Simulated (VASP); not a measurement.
# ScAg3 (Fm-3m) in VASP: further runs

Runs on ScAg3. Level: r2SCAN. Tasks: single point.

Program: VASP 6.6.1. These are calculated values, not measurements. Logs are shortened: lines on timing, memory, paths and dates and some standing lists are left out, and cuts for length are marked.

### Step 1. The cell of the first run

The structure is cubic, space group Fm-3m (No. 225). Conventional cell: a = 6.527 Å, b = 6.527 Å, c = 6.527 Å, α = 90.00°, β = 90.00°, γ = 90.00°. Within 3.7 Å of Sc (site symmetry m-3m) lie 14 Ag at 2.83 to 3.26 Å. Within 3.7 Å of Ag (site symmetry -43m) lie 4 Sc at 2.83 Å and 10 Ag at 2.83 to 3.26 Å. Within 3.7 Å of Ag (site symmetry m-3m) lie 8 Ag at 2.83 Å and 6 Sc at 3.26 Å.

### Step 2. Single point, r2SCAN

POSCAR reads:

```
ScAg3
1.0
    0.0000000000      3.2635971536      3.2635971536
    3.2635971536      0.0000000000      3.2635971536
    3.2635971536      3.2635971536      0.0000000000
Sc Ag
1 3
Direct
    0.0000000000      0.0000000000      0.0000000000
    0.2500000000      0.2500000000      0.2500000000
    0.7500000000      0.7500000000      0.7500000000
    0.5000000000      0.5000000000      0.5000000000
```

INCAR.step1 reads:

```
  PREC = Accurate
  ENCUT = 520
  ISMEAR = -1
  SIGMA = 0.15
  LREAL = False
  LASPH = True
  NELM = 100
  NBANDS = 30
  GGA = PE
  ALGO = Normal
  EDIFF = 1E-4
  LWAVE = True
  LCHARG = False
```

INCAR.step2 reads:

```
  PREC = Accurate
  ENCUT = 520
  EDIFF = 1E-7
  ISMEAR = -1
  SIGMA = 0.15
  LREAL = False
  LASPH = True
  NELM = 100
  ALGO = Normal
  ISIF = 2
  LWAVE = False
  LCHARG = True
  METAGGA = R2SCAN
  LMIXTAU = True
  LELF = True
  LVHAR = True
  NBANDS = 30
  ISTART = 1
```

KPOINTS reads:

```
regular mesh
0
Gamma
  6 6 6
```

Potentials or basis: VASP PAW PBE potentials, release 64 (Sc_sv, Ag).

Started as:

```
cat potpaw_PBE.64/Sc_sv/POTCAR potpaw_PBE.64/Ag/POTCAR > POTCAR
cp INCAR.step1 INCAR
mpirun -np 1 vasp_std > vasp.out
cp INCAR.step2 INCAR
mpirun -np 1 vasp_std > vasp.out
```

OUTCAR:

```text
PREC = Accurate
   ENCUT = 520
   EDIFF = 1E-7
   ISMEAR = -1
   LREAL = False
   LASPH = True
   NELM = 100
   ISIF = 2
   METAGGA = R2SCAN
   ISTART = 1

 ion  position               nearest neighbor table
   1  0.000  0.000  0.000-   3 2.83   3 2.83   2 2.83   3 2.83   2 2.83   2 2.83   3 2.83   2 2.83
                             4 3.26   4 3.26   4 3.26   4 3.26   4 3.26   4 3.26
   2  0.250  0.250  0.250-   1 2.83   1 2.83   1 2.83   4 2.83   4 2.83   4 2.83   1 2.83   4 2.83
                             3 3.26   3 3.26   3 3.26   3 3.26   3 3.26   3 3.26
   3  0.750  0.750  0.750-   4 2.83   4 2.83   1 2.83   4 2.83   1 2.83   1 2.83   4 2.83   1 2.83
                             2 3.26   2 3.26   2 3.26   2 3.26   2 3.26   2 3.26
   4  0.500  0.500  0.500-   2 2.83   2 2.83   2 2.83   3 2.83   3 2.83   3 2.83   2 2.83   3 2.83
                             1 3.26   1 3.26   1 3.26   1 3.26   1 3.26   1 3.26

  LATTYP: Found a face centered cubic cell.
 ALAT       =     6.5271943072

  Lattice vectors:

 A1 = (   0.0000000000,   3.2635971536,   3.2635971536)
 A2 = (   3.2635971536,   0.0000000000,   3.2635971536)
 A3 = (   3.2635971536,   3.2635971536,   0.0000000000)

Analysis of symmetry for initial positions (statically):
=====================================================================
 Subroutine PRICEL returns:
 Original cell was already a primitive cell.

 Routine SETGRP: Setting up the symmetry group for a
 face centered cubic supercell.

 Subroutine GETGRP returns: Found 48 space group operations
 (whereof 48 operations were pure point group operations)
 out of a pool of 48 trial point group operations.

The static configuration has the point symmetry O_h .

Analysis of symmetry for dynamics (positions and initial velocities):
=====================================================================
 Subroutine PRICEL returns:
 Original cell was already a primitive cell.

 Routine SETGRP: Setting up the symmetry group for a
 face centered cubic supercell.

 Subroutine GETGRP returns: Found 48 space group operations
 (whereof 48 operations were pure point group operations)
 out of a pool of 48 trial point group operations.

The dynamic configuration has the point symmetry O_h .

 Subroutine INISYM returns: Found 48 space group operations
 (whereof 48 operations are pure point group operations),
 and found     1 'primitive' translations

----------------------------------------------------------------------------------------

                                     Primitive cell

  volume of cell :      69.5216

  direct lattice vectors                    reciprocal lattice vectors
     0.000000000  3.263597154  3.263597154    -0.153205183  0.153205183  0.153205183
     3.263597154  0.000000000  3.263597154     0.153205183 -0.153205183  0.153205183
     3.263597154  3.263597154  0.000000000     0.153205183  0.153205183 -0.153205183

  length of vectors
     4.615423357  4.615423357  4.615423357     0.265359161  0.265359161  0.265359161

  position of ions in fractional coordinates (direct lattice)
     0.000000000  0.000000000  0.000000000
     0.250000000  0.250000000  0.250000000
     0.750000000  0.750000000  0.750000000
     0.500000000  0.500000000  0.500000000

  ion indices of the primitive-cell ions
   primitive index   ion index
                 1           1
                 2           2
                 3           3
                 4           4

----------------------------------------------------------------------------------------

 KPOINTS: regular mesh

Automatic generation of k-mesh.
 Grid dimensions read from file:
 generate k-points for:    6    6    6

 Generating k-lattice:

  Cartesian coordinates                     Fractional coordinates (reciprocal lattice)
    -0.025534197  0.025534197  0.025534197     0.166666667  0.000000000  0.000000000
     0.025534197 -0.025534197  0.025534197     0.000000000  0.166666667  0.000000000
     0.025534197  0.025534197 -0.025534197     0.000000000  0.000000000  0.166666667

  Length of vectors
     0.044226527  0.044226527  0.044226527

  Shift w.r.t. Gamma in fractional coordinates (k-lattice)
     0.000000000  0.000000000  0.000000000

 Subroutine IBZKPT returns following result:
 ===========================================

 Found     16 irreducible k-points:

 Following reciprocal coordinates:
            Coordinates               Weight
  0.000000  0.000000  0.000000      1.000000
  0.166667  0.000000  0.000000      8.000000
  0.333333  0.000000  0.000000      8.000000
  0.500000  0.000000  0.000000      4.000000
  0.166667  0.166667  0.000000      6.000000
  0.333333  0.166667  0.000000     24.000000
[... 8 lines left out ...]
 -0.333333  0.333333  0.166667     24.000000
 -0.333333  0.500000  0.166667     12.000000
   k-points           NKPTS =     16   k-points in BZ     NKDIM =     16   number of bands    NBANDS=     30
   number of dos      NEDOS =    301   number of ions     NIONS =      4
   total plane-waves  NPLWV =  46656
   dimension x,y,z NGX =    36 NGY =   36 NGZ =   36
   dimension x,y,z NGXF=    72 NGYF=   72 NGZF=   72
   ions per type =               1   3
   NGX,Y,Z   is equivalent  to a cutoff of  12.97, 12.97, 12.97 a.u.
   NGXF,Y,Z  is equivalent  to a cutoff of  25.93, 25.93, 25.93 a.u.
 SYSTEM =  unknown system
   PREC   = accura    normal or accurate (medium, high low for compatibility)
   ISTART =      1    job   : 0-new  1-cont  2-samecut
   ICHARG =      0    charge: 1-file 2-atom 10-const
   ISPIN  =      1    spin polarized calculation?
   LNONCOLLINEAR =      F non collinear calculations
   LSORBIT =      F    spin-orbit coupling
   LASPH  =      T    aspherical Exc in radial PAW
   ENCUT  =  520.0 eV  38.22 Ry    6.18 a.u.   8.58  8.58  8.58*2*pi/ulx,y,z
   NELM   =    100;   NELMIN=  2; NELMDL=  0     # of ELM steps
   EDIFF  = 0.1E-06   stopping-criterion for ELM
   LREAL  =      F    real-space projection
   EDIFFG = 0.1E-05   stopping-criterion for IOM
   NSW    =      0    number of steps for IOM
   IBRION =     -1    ionic relax: 0-MD 1-quasi-New 2-CG
   NFREE  =      0    steps in history (QN), initial steepest desc. (CG)
   ISIF   =      2    stress and relaxation
   ISYM   =      2    0-nonsym 1-usesym 2-fastsym
   POTIM  = 0.5000    time-step for ionic-motion
   TEBEG  =    0.0;   TEEND  =   0.0 temperature during run
   PSTRESS=    0.0 pullay stress
   NELECT =      44.0000    total number of electrons
   NUPDOWN=      -1.0000    fix difference up-down
   EMIN   =  10.00;   EMAX   =-10.00  energy-range for DOS
   EFERMI =   0.00;   METHOD = LEGACY
   ISMEAR =    -1;   SIGMA  =   0.15  broadening in eV -4-tet -1-fermi 0-gaus
   EFERMI_NEDOS =   21; number of points for ismear=-14 and -15
   IALGO  =     38    algorithm
   IMIX   =      4    mixing-type and parameters
     AMIX     =   0.40;   BMIX     =  1.00
     AMIX_MAG =   1.60;   BMIX_MAG =  1.00
  volume/ion in A,a.u.               =      17.38       117.29
  Fermi-wavevector in a.u.,A,eV,Ry     =   1.405570  2.656142 26.880042  1.975627
  Thomas-Fermi vector in A             =   2.528018
   LORBIT       =      0    0 simple, 1 ext, 2 COOP (PROOUT), +10 PAW based schemes
   METAGGA = R2SCAN    functional components
   LHFCALC =     F    Hartree Fock is set to
   AEXX    =    0.0000 exact exchange contribution
   IVDW    =     0    specifies the selected vdW correction
   LEPSILON=     F    determine dielectric tensor
   LRPA    =     F    only Hartree local field effects (RPA)
 non-spin polarized calculation
  energy-cutoff  :      520.00
  volume of cell :       69.52
 maximum number of plane-waves:      1895
 NGX is ok and might be reduce to    36
   NGX = 17   NGY = 17   NGZ = 17

 number of electron      43.9999996 magnetization

 Free energy of the ion-electron system (eV)
  ---------------------------------------------------
  ext. energy  EPLUGINS =         0.00000000
  ---------------------------------------------------
  free energy    TOTEN  =       -76.12178720 eV

  energy without entropy =      -75.94693693  energy(sigma->0) =      -76.03436206

 E-fermi :   8.0702     XC(G=0): -12.8367

 val. band max:        8.0482001169   @ k =   0.5000   0.3333   0.0000
 cond. band min:       8.1235485881   @ k =   0.3333   0.3333   0.0000
 fundamental gap:      0.0753484711
 Fermi energy:         8.0702174336

 k-point     1 :       0.0000    0.0000    0.0000
  band No.  band energies     occupation
      1     -44.1095      2.00000
      2     -21.7840      2.00000
      3     -21.7840      2.00000
      4     -21.7840      2.00000
      5       0.0703      2.00000
      6       1.2855      2.00000
[... 22 lines left out ...]
     29      14.2610      0.00000
     30      15.8150      0.00000

 k-point     2 :       0.1667    0.0000    0.0000
  band No.  band energies     occupation
      1     -44.1093      2.00000
      2     -21.7862      2.00000
      3     -21.7842      2.00000
      4     -21.7842      2.00000
      5       0.4229      2.00000
      6       1.4269      2.00000
[... 22 lines left out ...]
     29      14.2767      0.00000
     30      15.0158      0.00000

 k-point     3 :       0.3333    0.0000    0.0000
  band No.  band energies     occupation
      1     -44.1090      2.00000
      2     -21.7907      2.00000
      3     -21.7846      2.00000
      4     -21.7846      2.00000
      5       1.3118      2.00000
      6       1.7913      2.00000
[... 22 lines left out ...]
     29      13.8400      0.00000
     30      14.7376      0.00000

 k-point     4 :       0.5000    0.0000    0.0000
  band No.  band energies     occupation
      1     -44.1088      2.00000
      2     -21.7929      2.00000
      3     -21.7848      2.00000
      4     -21.7848      2.00000
      5       1.9197      2.00000
      6       2.0125      2.00000
[... 352 lines left out ...]
     29      15.0920      0.00000
     30      15.1632      0.00000

 k-point    15 :      -0.3333    0.3333    0.1667
  band No.  band energies     occupation
      1     -44.1087      2.00000
      2     -21.7904      2.00000
      3     -21.7882      2.00000
      4     -21.7852      2.00000
      5       1.6367      2.00000
      6       1.6894      2.00000
[... 22 lines left out ...]
     29      14.9461      0.00000
     30      15.9843      0.00000

 k-point    16 :      -0.3333    0.5000    0.1667
  band No.  band energies     occupation
      1     -44.1086      2.00000
      2     -21.7915      2.00000
      3     -21.7873      2.00000
      4     -21.7855      2.00000
      5       1.4680      2.00000
      6       1.4875      2.00000
[... 22 lines left out ...]
     29      15.2081      0.00000
     30      15.2692      0.00000

------------------------ aborting loop because EDIFF is reached ----------------------------------------

  FORCE on cell =-STRESS in cart. coord.  units (eV):
  Direction    XX          YY          ZZ          XY          YZ          ZX
  --------------------------------------------------------------------------------------
  -------------------------------------------------------------------------------------
  Total        2.5102846      2.5102846      2.5102846     -0.0000000     -0.0000000      0.0000000
  in kB       57.8514043     57.8514043     57.8514043     -0.0000000     -0.0000000      0.0000000
  external PRESSURE =      57.8514043 kB  Pullay stress =       0.0000000 kB

 VOLUME and BASIS-vectors are now :
 -----------------------------------------------------------------------------
  energy-cutoff  :      520.00
  volume of cell :       69.52
      direct lattice vectors                 reciprocal lattice vectors
     0.000000000  3.263597154  3.263597154    -0.153205183  0.153205183  0.153205183
     3.263597154  0.000000000  3.263597154     0.153205183 -0.153205183  0.153205183
     3.263597154  3.263597154  0.000000000     0.153205183  0.153205183 -0.153205183

 POSITION                                       TOTAL-FORCE (eV/Angst)
 -----------------------------------------------------------------------------------
      0.00000      0.00000      0.00000        -0.000000     -0.000000     -0.000000
      1.63180      1.63180      1.63180        -0.000000     -0.000000     -0.000000
      4.89540      4.89540      4.89540         0.000000      0.000000      0.000000
      3.26360      3.26360      3.26360         0.000000     -0.000000     -0.000000
 -----------------------------------------------------------------------------------
    total drift:                                0.000000      0.000000      0.000000

  FREE ENERGIE OF THE ION-ELECTRON SYSTEM (eV)
  ---------------------------------------------------
  free  energy   TOTEN  =       -76.1217871960 eV

  energy  without entropy=      -75.9469369295  energy(sigma->0) =      -76.03436206
```

Run time: 2.8 min. Hardware: 1 thread of AMD EPYC 7R13 (Zen 3), shared host; peak memory 0.19 GiB.

What came out:

```yaml
Free_energy: -76.1218 eV
Pressure: 5.8 GPa
Band_gap_on_the_k_mesh: zero (bands 22 and 23 overlap by 1.84 eV)
```

Caveat: the cell stands under pressure; the PAW data sets were made with another functional, which shifts forces and pressure a little.

(Continued in part 2 of 2.)
